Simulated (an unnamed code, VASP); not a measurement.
# MnB4 in two plane-wave programs, part 2 of 2

Wanted: the spread between two codes on one cell, functional and k mesh. The cell is taken from a series of runs on this material, whose earlier steps may have relaxed, scaled, displaced or heated it; both programs get it as it stands.

VASP 6.6.1 and the unnamed code.

So far: Set-up; the unnamed code: relaxation of cell and atoms, PBEsol.

**3. VASP: relaxation of cell and atoms, PBEsol**

Level of this step: PBEsol, no spin polarisation; plane waves and PAW (Mn_pv, B) (VASP).

The same cell, functional, mesh and smearing now go to VASP, with its own data sets.

Lines of VASP's logs that name or quote its potential files are left out.

INCAR

```
SYSTEM = MnB4
PREC = Accurate
ENCUT = 500
EDIFF = 1E-07
NELM = 120
ISMEAR = 0
SIGMA = 0.1
LREAL = .FALSE.
ALGO = Normal
GGA = PS
NBANDS = 70
LASPH = .TRUE.
LORBIT = 11
LWAVE = .FALSE.
LCHARG = .FALSE.
ISIF = 3
IBRION = 2
NSW = 80
EDIFFG = -0.005
GGA_COMPAT = .FALSE.
NELMIN = 4
KPAR = 4
```

POSCAR

```
MnB4
1.0
    5.4217200000      0.0000000000      0.0000000000
    0.0000000000      5.3265640000      0.0000000000
   -2.2895710000      0.0000000000      4.9512950000
Mn B
4 16
Direct
    0.2713320974      0.0005863067      0.2776960876
    0.7286678531      0.5005863067      0.2223040134
    0.7286678531      0.9994136933      0.7223040134
    0.2713320974      0.4994136933      0.7776960876
    0.8706046665      0.8186352872      0.1255056001
    0.1293952840      0.3186352872      0.3744945009
    0.1293952840      0.1813647128      0.8744945009
    0.8706046665      0.6813647128      0.6255056001
    0.3647822944      0.8129221296      0.6380066225
    0.6352176562      0.3129221296      0.8619934785
    0.6352176562      0.1870778705      0.3619934785
    0.3647822944      0.6870778704      0.1380066225
    0.6706823747      0.8701089952      0.3243663526
    0.3293175758      0.3701089952      0.1756337484
    0.3293175758      0.1298910048      0.6756337483
    0.6706823747      0.6298910048      0.8243663526
    0.1632731225      0.8707087721      0.8417866942
    0.8367268281      0.3707087721      0.6582134068
    0.8367268281      0.1292912279      0.1582134068
    0.1632731225      0.6292912279      0.3417866942
```

KPOINTS

```
Automatic mesh
0
Gamma
6 6 6
0 0 0
```

Potentials, in the order of the species: Mn_pv and B (PBE family, release 64).

Command:

```console
$ mpirun -np 4 vasp_std
```

Numbers of over 12 decimals in the logs are rounded to 6 here.

The log of the run:

```text
[banner, memory and clock lines left out]
running    4 mpi-ranks, on    1 nodes
 distrk:  each k-point on    1 cores,    4 groups
 distr:  one band on    1 cores,    1 groups

 POSCAR found type information on POSCAR MnB
 POSCAR found :  2 types and      20 ions
|                                                                             |
|               ----> ADVICE to this user running VASP <----                  |
|                                                                             |
|     You have a (more or less) 'large supercell' and for larger cells it     |
|     might be more efficient to use real-space projection operators.         |
|     Therefore, try LREAL= Auto in the INCAR file.                           |
|     Mind: For very accurate calculation, you might also keep the            |
|     reciprocal projection scheme (i.e. LREAL=.FALSE.).                      |
|                                                                             |

|                                                                             |
|               ----> ADVICE to this user running VASP <----                  |
|                                                                             |
|     You enforced a specific xc type in the INCAR file but a different       |
|     [... a line on the potential file left out ...]
|     I HOPE YOU KNOW WHAT YOU ARE DOING!                                     |
|                                                                             |

 LDA part: xc-table for (Slater+PW92), standard interpolation
 POSCAR, INCAR and KPOINTS ok, starting setup
 FFT: planning ... GRIDC
 FFT: planning ... GRID_SOFT
 FFT: planning ... GRID
 WAVECAR not read
 entering main loop
       N       E                     dE             d eps       ncg     rms          rms(c)
DAV:   1     0.105485663590E+04    0.10549E+04   -0.48249E+04 11440   0.156E+03
DAV:   2    -0.673529835887E+02   -0.11222E+04   -0.10479E+04 11200   0.460E+02
DAV:   3    -0.181102595940E+03   -0.11375E+03   -0.10826E+03 13052   0.148E+02
DAV:   4    -0.185496715150E+03   -0.43941E+01   -0.43321E+01 13608   0.270E+01
DAV:   5    -0.185571499888E+03   -0.74785E-01   -0.74520E-01 13512   0.355E+00    0.634E+01
DAV:   6    -0.226951028036E+03   -0.41380E+02   -0.42102E+02 13394   0.141E+02    0.874E+01
DAV:   7    -0.156581201281E+03    0.70370E+02   -0.23662E+02 11992   0.133E+02    0.963E+00
DAV:   8    -0.158685233235E+03   -0.21040E+01   -0.25435E+01 12334   0.154E+01    0.644E+00
DAV:   9    -0.158297336146E+03    0.38790E+00   -0.98674E-01 14274   0.608E+00    0.369E+00
DAV:  10    -0.158261611336E+03    0.35725E-01   -0.19314E-01 12852   0.214E+00    0.430E-01
DAV:  11    -0.158262622615E+03   -0.10113E-02   -0.16853E-02 12840   0.813E-01    0.624E-01
DAV:  12    -0.158260220523E+03    0.24021E-02   -0.39252E-03 14624   0.420E-01    0.176E-01
DAV:  13    -0.158260135440E+03    0.85083E-04   -0.65508E-04 12232   0.106E-01    0.884E-02
DAV:  14    -0.158260105235E+03    0.30205E-04   -0.50810E-05 15018   0.463E-02    0.359E-02
DAV:  15    -0.158260100398E+03    0.48372E-05   -0.17973E-05 13592   0.224E-02    0.442E-03
DAV:  16    -0.158260100402E+03   -0.45238E-08   -0.10773E-06 11972   0.531E-03    0.194E-03
DAV:  17    -0.158260100428E+03   -0.25881E-07   -0.36715E-08  7040   0.120E-03
   1 F= -.15826010E+03 E0= -.15825851E+03  d E =-.158260E+03
[... from here on, the cycles between the ionic steps are left out ...]
   2 F= -.15827590E+03 E0= -.15827414E+03  d E =-.157990E-01
   3 F= -.15828020E+03 E0= -.15827849E+03  d E =-.200980E-01
   4 F= -.15828243E+03 E0= -.15828077E+03  d E =-.222677E-02
   5 F= -.15828243E+03 E0= -.15828078E+03  d E =-.223153E-02
   6 F= -.15828322E+03 E0= -.15828166E+03  d E =-.793320E-03
   7 F= -.15828358E+03 E0= -.15828212E+03  d E =-.115050E-02
   8 F= -.15828386E+03 E0= -.15828240E+03  d E =-.283889E-03
   9 F= -.15828387E+03 E0= -.15828241E+03  d E =-.293733E-03
  10 F= -.15828390E+03 E0= -.15828243E+03  d E =-.232838E-04
 trial-energy change:   -0.000023  1 .order   -0.000023   -0.000096    0.000051
 step:   0.8004(harm=  0.7917)  dis= 0.00034  next Energy=  -158.283906 (dE=-0.320E-04)
 bond charge predicted
       N       E                     dE             d eps       ncg     rms          rms(c)
DAV:   1    -0.158283924651E+03   -0.27219E-04   -0.10065E-03 14108   0.346E-01    0.593E-02
DAV:   2    -0.158283992511E+03   -0.67860E-04   -0.52113E-04 13830   0.183E-01    0.911E-02
DAV:   3    -0.158283907256E+03    0.85255E-04   -0.23252E-04 12840   0.131E-01    0.158E-02
DAV:   4    -0.158283906167E+03    0.10892E-05   -0.12290E-05 12298   0.165E-02    0.673E-03
DAV:   5    -0.158283905810E+03    0.35679E-06   -0.12042E-06 13072   0.783E-03    0.172E-03
DAV:   6    -0.158283905778E+03    0.31350E-07   -0.18722E-07  7682   0.306E-03
  11 F= -.15828391E+03 E0= -.15828244E+03  d E =-.315733E-04
 curvature:  -0.51 expect dE=-0.115E-04 dE for cont linesearch -0.412E-08
 trial: gam= 0.30473 g(F)=  0.116E-04 g(S)=  0.112E-04 ort =-0.910E-06 (trialstep = 0.113E+01)
 search vector abs. value=  0.317E-04
 reached required accuracy - stopping structural energy minimisation
```

OUTCAR, selected parts (step 3):

```text
ion  position               nearest neighbor table
   1  0.271  0.001  0.278-  12 1.99   6 2.02   9 2.07  11 2.08  14 2.10  20 2.13  15 2.17  13 2.18
                             5 2.20   7 2.22  19 2.27  17 2.30   3 2.64
   2  0.729  0.501  0.222-  11 1.99   5 2.02  10 2.07  12 2.08  13 2.10  19 2.13  16 2.17  14 2.18
                             6 2.20   8 2.22  20 2.27  18 2.30   4 2.64
   3  0.729  0.999  0.722-  10 1.99   8 2.02  11 2.07   9 2.08  16 2.10  18 2.13  13 2.17  15 2.18
                             7 2.20   5 2.22  17 2.27  19 2.30   1 2.64
   4  0.271  0.499  0.778-   9 1.99   7 2.02  12 2.07  10 2.08  15 2.10  17 2.13  14 2.17  16 2.18
                             8 2.20   6 2.22  18 2.27  20 2.30   2 2.64
   5  0.871  0.819  0.126-  19 1.68  20 1.83  16 1.84  13 1.85   2 2.02   1 2.20   3 2.22
   6  0.129  0.319  0.374-  20 1.68  19 1.83  15 1.84  14 1.85   1 2.02   2 2.20   4 2.22
   7  0.129  0.181  0.874-  17 1.68  18 1.83  14 1.84  15 1.85   4 2.02   3 2.20   1 2.22
   8  0.871  0.681  0.626-  18 1.68  17 1.83  13 1.84  16 1.85   3 2.02   4 2.20   2 2.22
   9  0.365  0.813  0.638-  15 1.72  20 1.81  16 1.82  17 1.88   4 1.99   1 2.07   3 2.08
  10  0.635  0.313  0.862-  16 1.72  19 1.81  15 1.82  18 1.88   3 1.99   2 2.07   4 2.08
  11  0.635  0.187  0.362-  13 1.72  18 1.81  14 1.82  19 1.88   2 1.99   3 2.07   1 2.08
  12  0.365  0.687  0.138-  14 1.72  17 1.81  13 1.82  20 1.88   1 1.99   4 2.07   2 2.08
  13  0.671  0.870  0.324-  11 1.72  12 1.82   8 1.84   5 1.85  19 2.05   2 2.10   3 2.17   1 2.18

  LATTYP: Found a simple monoclinic cell.
 ALAT       =     5.4217200000
 B/A-ratio  =     0.9824491121
 C/A-ratio  =     1.0061455859
 COS(beta)  =    -0.4197166563

 Subroutine GETGRP returns: Found  4 space group operations
 (whereof  2 operations were pure point group operations)

The static configuration has the point symmetry S_2 .
 The point group associated with its full space group is C_2h.

 Found     80 irreducible k-points:

   k-points           NKPTS =     80   k-points in BZ     NKDIM =     80   number of bands    NBANDS=     70

   dimension x,y,z NGX =    40 NGY =   40 NGZ =   40
   dimension x,y,z NGXF=    80 NGYF=   80 NGZF=   80

   ENCUT  =  500.0 eV  36.75 Ry    6.06 a.u.   9.89  9.71  9.95*2*pi/ulx,y,z

   NELECT =     100.0000    total number of electrons

 k-points in reciprocal lattice and weights: Automatic mesh
   0.00000000  0.00000000  0.00000000       0.005
   0.16666667  0.00000000  0.00000000       0.009
   0.33333333  0.00000000 -0.00000000       0.009
   0.50000000  0.00000000 -0.00000000       0.005
   0.00000000  0.16666667  0.00000000       0.009
   0.16666667  0.16666667  0.00000000       0.019
   0.33333333  0.16666667 -0.00000000       0.019
   0.50000000  0.16666667 -0.00000000       0.009
   0.00000000  0.33333333  0.00000000       0.009
[...]
0.33333333  0.50000000  0.50000000       0.009
   0.50000000  0.50000000  0.50000000       0.005

 average (electrostatic) potential at core
       1 -65.7580       2 -65.7580       3 -65.7580       4 -65.7580       5 -23.8610
       6 -23.8610       7 -23.8610       8 -23.8610       9 -23.7703      10 -23.7703
      11 -23.7703      12 -23.7703      13 -23.9048      14 -23.9048      15 -23.9048
      16 -23.9048      17 -23.9459      18 -23.9459      19 -23.9459      20 -23.9459

 E-fermi :   9.3487

 k-point     1 :       0.0000    0.0000    0.0000
  band No.  band energies     occupation
    ...
     47       7.7967      2.00000
     48       8.2001      2.00000
     49       8.7962      2.00000
     50       9.2654      1.76139
     51       9.2925      1.57282
     52       9.7822      0.00000
     53      10.1548      0.00000
     54      10.2349      0.00000
     55      10.6425      0.00000
     56      10.8127      0.00000
    ...

 k-point     2 :       0.1667    0.0000    0.0000
  band No.  band energies     occupation
    ...
     46       7.7093      2.00000
     47       7.8462      2.00000
     48       8.0032      2.00000
     49       8.6499      2.00000
     50       9.1090      1.99930
     51       9.4995      0.03295
     52       9.7053      0.00000
     53      10.1997      0.00000
     54      10.2930      0.00000
     55      10.6868      0.00000
    ...

 k-point     3 :       0.3333    0.0000   -0.0000
  band No.  band energies     occupation
    ...
     46       7.5105      2.00000
     47       7.7450      2.00000
     48       7.9436      2.00000
     49       8.4570      2.00000
     50       9.0669      1.99993
     51       9.5055      0.02659
     52       9.8626      0.00000
     53      10.1007      0.00000
     54      10.2172      0.00000
     55      10.7863      0.00000
    ...

  Total       -0.0191654     -0.0583939     -0.0280799      0.0000000      0.0000000     -0.0063017
  in kB       -0.2168619     -0.6607438     -0.3177316      0.0000000      0.0000000     -0.0713054
  external PRESSURE =      -0.3984458 kB  Pullay stress =       0.0000000 kB

  energy-cutoff  :      500.00
  volume of cell :      141.59
      direct lattice vectors                 reciprocal lattice vectors
     5.385584287  0.000000000  0.009848208     0.185524849  0.000000000  0.085323745
     0.000000000  5.333171877  0.000000000     0.000000000  0.187505676  0.000000000
    -2.265320321  0.000000000  4.925630166    -0.000370935  0.000000000  0.202849114

 POSITION                                       TOTAL-FORCE (eV/Angst)
 -----------------------------------------------------------------------------------
      0.82863      0.00303      1.36991         0.001601     -0.000802     -0.003670
      3.42429      2.66962      1.10276        -0.001601     -0.000802      0.003670
      2.29163      5.33014      3.56557        -0.001601      0.000802      0.003670
     -0.30403      2.66356      3.83272         0.001601      0.000802     -0.003670
      4.41459      4.36641      0.61613        -0.001001     -0.002963     -0.000578
     -0.16167      1.69982      1.85653         0.001001     -0.002963      0.000578
     -1.29433      0.96676      4.31935         0.001001      0.002963      0.000578
      3.28193      3.63335      3.07894        -0.001001      0.002963     -0.000578
      0.51863      4.33788      3.14901        -0.004011      0.000539      0.001006
      1.46898      1.67130      4.24928         0.004011      0.000539     -0.001006
      2.60164      0.99529      1.78647         0.004011     -0.000539     -0.001006
      1.65129      3.66187      0.68620        -0.004011     -0.000539      0.001006
      2.88073      4.64145      1.60008        -0.001068      0.000819     -0.000143
      1.37220      1.97486      0.87259         0.001068      0.000819      0.000143
      0.23954      0.69173      3.33540         0.001068     -0.000819      0.000143
      1.74807      3.35831      4.06289        -0.001068     -0.000819     -0.000143
     -1.03289      4.64079      4.15351         0.001365      0.002298      0.002663
      3.02049      1.97420      3.24479        -0.001365      0.002298     -0.002663
      4.15315      0.69238      0.78197        -0.001365     -0.002298     -0.002663
      0.09977      3.35897      1.69069         0.001365     -0.002298      0.002663
 -----------------------------------------------------------------------------------
    total drift:                                0.000654     -0.000000     -0.000426

  FREE ENERGIE OF THE ION-ELECTRON SYSTEM (eV)
  ---------------------------------------------------
  free  energy   TOTEN  =      -158.2839057784 eV

  energy  without entropy=     -158.2809787899  energy(sigma->0) =     -158.28244228

 reached required accuracy - stopping structural energy minimisation

 total charge
# of ion       s       p       d       tot
------------------------------------------
    1        0.385   6.556   5.474  12.416
    2        0.385   6.556   5.474  12.416
    3        0.385   6.556   5.474  12.416
    4        0.385   6.556   5.474  12.416
    5        0.692   1.277   0.000   1.969
    6        0.692   1.277   0.000   1.969
    7        0.692   1.277   0.000   1.969
    8        0.692   1.277   0.000   1.969
    9        0.707   1.309   0.000   2.016
   10        0.707   1.309   0.000   2.016
   11        0.707   1.309   0.000   2.016
   12        0.707   1.309   0.000   2.016
   13        0.672   1.285   0.000   1.957
   14        0.672   1.285   0.000   1.957
   15        0.672   1.285   0.000   1.957
   16        0.672   1.285   0.000   1.957
   17        0.667   1.273   0.000   1.940
   18        0.667   1.273   0.000   1.940
   19        0.667   1.273   0.000   1.940
   20        0.667   1.273   0.000   1.940
--------------------------------------------------
tot         12.494  46.801  21.896  81.191

[... 3 further parts left out ...]
```

This run has no spin polarisation, so a moment on Mn, if there is one, isn't seen. The run keeps the 4 symmetry operations of its start, so it cannot find a distortion of lower symmetry.

**4. Comparison**

Known differences besides the potentials themselves: the data sets hold 108 valence electrons in the unnamed code (on its default PAW (the set named soft_2) files) and 100 in VASP; the cutoff is 420 eV in the unnamed code and 500 eV in VASP; the unnamed code makes its cores anew for this functional, VASP keeps those of its PBE data sets; the unnamed code adds a Pulay correction to the stress that steers its cell, VASP none. Total energies have different zeros and are not compared.

Compared:

```csv
quantity,unnamed code,VASP,difference
volume (Å³),141.46,141.59,-0.09 %
"edge a after relaxation, in the typed setting (Å)",5.384,5.386,-0.03 %
"edge b after relaxation, in the typed setting (Å)",5.332,5.333,-0.03 %
"edge c after relaxation, in the typed setting (Å)",5.420,5.422,-0.03 %
```

**5. Outcome**

| Quantity | Value |
| --- | --- |
| difference in volume (relaxation of cell and atoms, PBEsol) | -0.093 % |

The difference in volume is -0.093 % (relaxation of cell and atoms, PBEsol), within the 1.2 % picked in this series as the mark of a large difference, as far as the stopping tolerances let one tell. The data sets hold unlike numbers of valence electrons (108 in the unnamed code and 100 in VASP), so part of the differences may come from the potentials. How closely two codes agree says nothing of how well the functional describes the real material.

[Lines on the potential files, build, host, timing and source positions are cut from VASP's logs without a mark.]

[Logs are printed without paths, hosts, clocks, repeated set-up lines and the standing remarks that a program may print on its own settings, such as how far it seeks lower states.]

[Hosts, paths, dates, database ids (printed as entryN), source tags and the programs' standing remarks are cut or masked in the printed files.]

[VASP runs that did not converge can be left out without a line of their own.]
